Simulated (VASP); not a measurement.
# Ga2Cu (P4/mmm) in VASP: a series of runs

The runs below take Ga2Cu through electric field gradients, with PBEsol.

All numbers are computed with VASP 6.6.1; they aren't measurements. Logs are shortened: lines on timing, memory, paths and dates and some standing lists are left out, and cuts for length are marked.

## Step 1: The cell of the first run

The structure is tetragonal, space group P4/mmm (No. 123). Conventional cell: a = 2.792 Å, b = 2.792 Å, c = 5.760 Å, α = 90.00°, β = 90.00°, γ = 90.00°. Within 3.1 Å of Ga (site symmetry 4mm) lie 5 Ga at 2.36 to 2.79 Å and 4 Cu at 2.60 Å. Within 3.4 Å of Cu (site symmetry 4/mmm) lie 8 Ga at 2.60 Å and 4 Cu at 2.79 Å.

## Step 2: Electric field gradients, PBEsol (14.96 Å³/atom)

Input file INCAR:

```
SYSTEM = Ga2Cu
PREC     = Accurate       ! precision mode
ENCUT    = 520            ! plane-wave cutoff, eV
EDIFF    = 1E-8           ! SCF threshold, eV
ISMEAR   = -1             ! smearing method
SIGMA    = 0.08           ! smearing width, eV
LREAL    = .False.        ! projectors in reciprocal space
LASPH    = .True.         ! aspherical terms in the spheres
NELM     = 100            ! most SCF steps
ALGO     = Normal         ! electronic algorithm
ISIF     = 2              ! what is computed and relaxed
LWAVE    = .False.        ! write WAVECAR
LCHARG   = .False.        ! write CHGCAR
GGA      = PS             ! functional
LEFG     = .True.       
NBANDS   = 26             ! bands
```

Input file KPOINTS:

```
Automatic mesh
0
Gamma
  14 14 7
  0 0 0
```

Input file POSCAR:

```
Ga2Cu
1.0
    2.7917520681      0.0000000000      0.0000000000
    0.0000000000      2.7917520681      0.0000000000
    0.0000000000      0.0000000000      5.7600849208
Ga Cu
2 1
Direct
    0.5000000000      0.5000000000      0.2950000000
    0.5000000000      0.5000000000      0.7050000000
    0.0000000000      0.0000000000      0.0000000000
```

Potentials or basis: VASP PAW PBE potentials, release 64 (Ga_d, Cu).

Run with:

```sh
cat potpaw_PBE.64/Ga_d/POTCAR potpaw_PBE.64/Cu/POTCAR > POTCAR
mpirun -np 1 vasp_std > vasp.out
```

OUTCAR:

```text
SYSTEM = Ga2Cu
   PREC = Accurate
   ENCUT = 520
   EDIFF = 1E-8
   ISMEAR = -1
   LREAL = .False.
   LASPH = .True.
   NELM = 100
   ISIF = 2
   GGA = PS

 ion  position               nearest neighbor table
   1  0.500  0.500  0.295-   2 2.36   3 2.60   3 2.60   3 2.60   3 2.60
   2  0.500  0.500  0.705-   1 2.36   3 2.60   3 2.60   3 2.60   3 2.60
   3  0.000  0.000  0.000-   1 2.60   2 2.60   1 2.60   2 2.60   1 2.60   2 2.60   1 2.60   2 2.60

  LATTYP: Found a simple tetragonal cell.
 ALAT       =     2.7917520681
 C/A-ratio  =     2.0632508834

  Lattice vectors:

 A1 = (   2.7917520681,   0.0000000000,   0.0000000000)
 A2 = (   0.0000000000,   2.7917520681,   0.0000000000)
 A3 = (   0.0000000000,   0.0000000000,   5.7600849208)

Analysis of symmetry for initial positions (statically):
=====================================================================
 Subroutine PRICEL returns:
 Original cell was already a primitive cell.

 Routine SETGRP: Setting up the symmetry group for a
 simple tetragonal supercell.

 Subroutine GETGRP returns: Found 16 space group operations
 (whereof 16 operations were pure point group operations)
 out of a pool of 16 trial point group operations.

The static configuration has the point symmetry D_4h.

Analysis of symmetry for dynamics (positions and initial velocities):
=====================================================================
 Subroutine PRICEL returns:
 Original cell was already a primitive cell.

 Routine SETGRP: Setting up the symmetry group for a
 simple tetragonal supercell.

 Subroutine GETGRP returns: Found 16 space group operations
 (whereof 16 operations were pure point group operations)
 out of a pool of 16 trial point group operations.

The dynamic configuration has the point symmetry D_4h.

 Subroutine INISYM returns: Found 16 space group operations
 (whereof 16 operations are pure point group operations),
 and found     1 'primitive' translations

----------------------------------------------------------------------------------------

                                     Primitive cell

  volume of cell :      44.8934

  direct lattice vectors                    reciprocal lattice vectors
[... 120 lines left out ...]
 non-spin polarized calculation
  energy-cutoff  :      520.00
  volume of cell :       44.89
 maximum number of plane-waves:      1234
 NGX is ok and might be reduce to    24
   NGX = 11   NGY = 11   NGZ = 21

 number of electron      36.9999986 magnetization

 Free energy of the ion-electron system (eV)
  ---------------------------------------------------
  ext. energy  EPLUGINS =         0.00000000
  ---------------------------------------------------
  free energy    TOTEN  =       -11.26367344 eV

  energy without entropy =      -11.24635099  energy(sigma->0) =      -11.25501221

 E-fermi :   6.9207     XC(G=0): -12.0604

 val. band max:        6.9138649583   @ k =   0.4286   0.0000   0.0000
 cond. band min:       6.9416033118   @ k =   0.2857   0.1429   0.1429
 fundamental gap:      0.0277383535
 Fermi energy:         6.9206980559

 k-point     1 :       0.0000    0.0000    0.0000
  band No.  band energies     occupation
      1      -8.4290      2.00000
      2      -8.3352      2.00000
      3      -8.2706      2.00000
      4      -8.0587      2.00000
      5      -8.0587      2.00000
      6      -7.9430      2.00000
[... 685 lines left out ...]
     25      16.8720      0.00000
     26      17.1647      0.00000

 [... further k-points ...]
[... 5 lines left out ...]
  --------------------------------------------------------------------------------------
  -------------------------------------------------------------------------------------
  Total       -0.3649662     -0.3649662      0.9335983      0.0000000      0.0000000     -0.0000000
  in kB      -13.0250865    -13.0250865     33.3187011      0.0000000      0.0000000     -0.0000000
  external PRESSURE =       2.4228427 kB  Pullay stress =       0.0000000 kB

 VOLUME and BASIS-vectors are now :
 -----------------------------------------------------------------------------
  energy-cutoff  :      520.00
  volume of cell :       44.89
      direct lattice vectors                 reciprocal lattice vectors
     2.791752068  0.000000000  0.000000000     0.358197997  0.000000000  0.000000000
     0.000000000  2.791752068  0.000000000     0.000000000  0.358197997  0.000000000
     0.000000000  0.000000000  5.760084921     0.000000000  0.000000000  0.173608552

 POSITION                                       TOTAL-FORCE (eV/Angst)
 -----------------------------------------------------------------------------------
      1.39588      1.39588      1.69923         0.000000     -0.000000     -1.062151
      1.39588      1.39588      4.06086        -0.000000      0.000000      1.062151
      0.00000      0.00000      0.00000         0.000000      0.000000      0.000000
 -----------------------------------------------------------------------------------
    total drift:                                0.000000     -0.000000      0.000000

  FREE ENERGIE OF THE ION-ELECTRON SYSTEM (eV)
  ---------------------------------------------------
  free  energy   TOTEN  =       -11.2636734411 eV

  energy  without entropy=      -11.2463509858  energy(sigma->0) =      -11.25501221

 Electric field gradients (V/A^2)
---------------------------------------------------------------------
 ion       V_xx      V_yy      V_zz      V_xy      V_xz      V_yz
---------------------------------------------------------------------
   1      29.438    29.438   -58.876     0.000    -0.000    -0.000
   2      29.438    29.438   -58.876    -0.000     0.000     0.000
   3      -1.606    -1.606     3.211    -0.000     0.000     0.000
---------------------------------------------------------------------

 Electric field gradients after diagonalization (V/A^2)
 (convention: |V_zz| > |V_xx| > |V_yy|)
----------------------------------------------------------------------
 ion       V_xx      V_yy      V_zz     asymmetry (V_yy - V_xx)/ V_zz
----------------------------------------------------------------------
   1      29.438    29.438   -58.876       0.000
   2      29.438    29.438   -58.876       0.000
   3      -1.606    -1.606     3.211       0.000
----------------------------------------------------------------------

           NMR quadrupolar parameters

 Cq : quadrupolar parameter    Cq=e*Q*V_zz/h
 eta: asymmetry parameters     (V_yy - V_xx)/ V_zz
 Q  : nuclear electric quadrupole moment in mb (millibarn)
----------------------------------------------------------------------
 ion       Cq(MHz)       eta       Q (mb)
----------------------------------------------------------------------
   1      -0.142       0.000       1.000
   2      -0.142       0.000       1.000
   3       0.008       0.000       1.000
----------------------------------------------------------------------
```

OSZICAR:

```text
N       E                     dE             d eps       ncg     rms          rms(c)
DAV:   1     0.233659154570E+03    0.23366E+03   -0.17611E+04  8074   0.273E+03
DAV:   2     0.106571054255E+02   -0.22300E+03   -0.21504E+03  7600   0.447E+02
DAV:   3    -0.128117626014E+02   -0.23469E+02   -0.23116E+02  8554   0.137E+02
DAV:   4    -0.132815907794E+02   -0.46983E+00   -0.46823E+00  9068   0.210E+01
DAV:   5    -0.132947505633E+02   -0.13160E-01   -0.13157E-01  9904   0.362E+00    0.130E+01
DAV:   6    -0.150427029954E+02   -0.17480E+01   -0.37371E+01  9562   0.119E+02    0.111E+01
DAV:   7    -0.113896861176E+02    0.36530E+01   -0.94646E+00 10392   0.651E+01    0.250E+00
DAV:   8    -0.113542213772E+02    0.35465E-01   -0.21051E+00 10974   0.259E+01    0.254E+00
DAV:   9    -0.112624643541E+02    0.91757E-01   -0.48759E-01  9970   0.126E+01    0.164E-01
DAV:  10    -0.112637182986E+02   -0.12539E-02   -0.21876E-02 10012   0.164E+00    0.694E-02
DAV:  11    -0.112636725558E+02    0.45743E-04   -0.59391E-04 11392   0.323E-01    0.209E-02
DAV:  12    -0.112636731614E+02   -0.60560E-06   -0.36538E-05 11066   0.793E-02    0.390E-03
DAV:  13    -0.112636736414E+02   -0.48003E-06   -0.26861E-06  8476   0.151E-02    0.192E-03
DAV:  14    -0.112636734957E+02    0.14567E-06   -0.38051E-07 10724   0.110E-02    0.103E-03
DAV:  15    -0.112636734665E+02    0.29261E-07   -0.75399E-08  9382   0.456E-03    0.155E-04
DAV:  16    -0.112636734453E+02    0.21128E-07   -0.62459E-09  4772   0.134E-03    0.210E-04
DAV:  17    -0.112636734411E+02    0.42837E-08   -0.59041E-09  4288   0.161E-03
   1 F= -.11263673E+02 E0= -.11255012E+02  d E =-.173225E-01
```

Run time: 5.2 min. Hardware: 1 thread of Intel Xeon 8259CL, shared host; peak memory 0.29 GiB.

Results:

```
Free energy                             : -11.2637 eV
Pressure                                : 0.2 GPa
Largest force                           : 1.062 eV/Å
Band gap on the k mesh                  : zero (an odd number of electrons rules out a gap without spin polarisation)
Largest electric field gradient by atom : Ga -58.9; Cu +3.2 V/Å²
```

Forces on the atoms (eV/Å):
```
Ga   0.000  0.000 -1.062
Ga   0.000  0.000  1.062
Cu   0.000  0.000  0.000
```

Stress tensor (GPa, compression positive):
```
-1.30  0.00  0.00
 0.00 -1.30  0.00
 0.00  0.00  3.33
```

Levels at points of the mesh, in eV from the Fermi level:
| k point | band 16 | band 17 | band 18 | band 19 | band 20 | band 21 |
| --- | --- | --- | --- | --- | --- | --- |
| (0.00, 0.00, 0.00) | -3.39 | -3.39 | -3.02 | 6.46 | 6.75 | 6.75 |
| (0.50, 0.00, 0.00) | -3.28 | -2.53 | -2.44 | -2.28 | -0.74 | 1.84 |
| (0.50, 0.50, 0.00) | -2.21 | -2.21 | -2.00 | 1.62 | 2.43 | 2.62 |

Electric field gradients, principal values (V/Å²):
```tsv
atom	least	middle	greatest (by size)
1 Ga	29.438	29.438	-58.876
2 Ga	29.438	29.438	-58.876
3 Cu	-1.606	-1.606	3.211
```

Caveat: without QUAD_EFG the Cq values of the log hold for a quadrupole moment of 1 mb, not for the nuclei; the PAW data sets were made with another functional, which shifts forces and pressure a little.

(Continued in part 2 of 4.)

The gap in the log of VASP goes by the Fermi energy; the results here count the filled bands.